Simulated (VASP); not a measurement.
Wanted: the native input for a VASP 6.6.1 run.

- Task: single point
- Functional: PBE
- Potentials or basis: VASP PAW PBE potentials, release 64 (Hf_pv, Mo_sv, C)
- Cutoff: 520 eV
- k mesh: 12 × 12 × 8
- Occupations: gaussian, width 0.1 eV
- Spin: no spin polarisation
- Dipole correction: no
- Further INCAR settings: ALGO = Fast; EDIFF = 1e-06; NBANDS = 24

The structure of HfMoC2 lies in POSCAR:

```
HfMoC2
1.0
    3.1424027427     -0.0017871969     -0.0624880623
   -0.0017871969      3.1424027427      0.0624880623
   -0.0878195111      0.0878195111      4.6853817210
Hf Mo C
1 1 2
Direct
   -0.0032148997     -0.0032148997      0.0000000000
    0.5238574149      0.5238574149      0.5000000000
   -0.0345190743     -0.0345190743      0.5000000000
    0.5138765592      0.5138765592      0.0000000000
```

The cell comes from a database or a generator and needn't be the stable form of this composition.

The cell isn't the ideal one: strained and moved within a subgroup.

These files were run (other wordings do the same):

INCAR

```
SYSTEM = HfMoC2
ALGO = Fast
EDIFF = 1E-6
ENCUT = 520
GGA = PE
ISIF = 2
ISMEAR = 0
LASPH = .TRUE.
LCHARG = .FALSE.
LREAL = .FALSE.
LWAVE = .FALSE.
NBANDS = 24
NELM = 100
PREC = Accurate
SIGMA = 0.1
```

KPOINTS

```
k-points
0
G
  12 12 8
  0 0 0
```

Potentials or basis: VASP PAW PBE potentials, release 64 (Hf_pv, Mo_sv, C).

The run is started by

```bash
$ cat potpaw_PBE.64/Hf_pv/POTCAR potpaw_PBE.64/Mo_sv/POTCAR potpaw_PBE.64/C/POTCAR > POTCAR
$ mpirun -np 1 vasp_std > vasp.out
```

It gave:

- Pressure: 2.5 GPa
- Largest force: 1.667 eV/Å
- Band gap on the k mesh: none (metal or under the smearing width)

Caveat: forces of over 1 eV/Å show positions far from the minimum, so gaps and moduli don't describe the material at rest.

It took 3.3 min on 1 thread of AMD EPYC 9R45 (Zen 5) (shared host), peak memory 0.41 GiB.
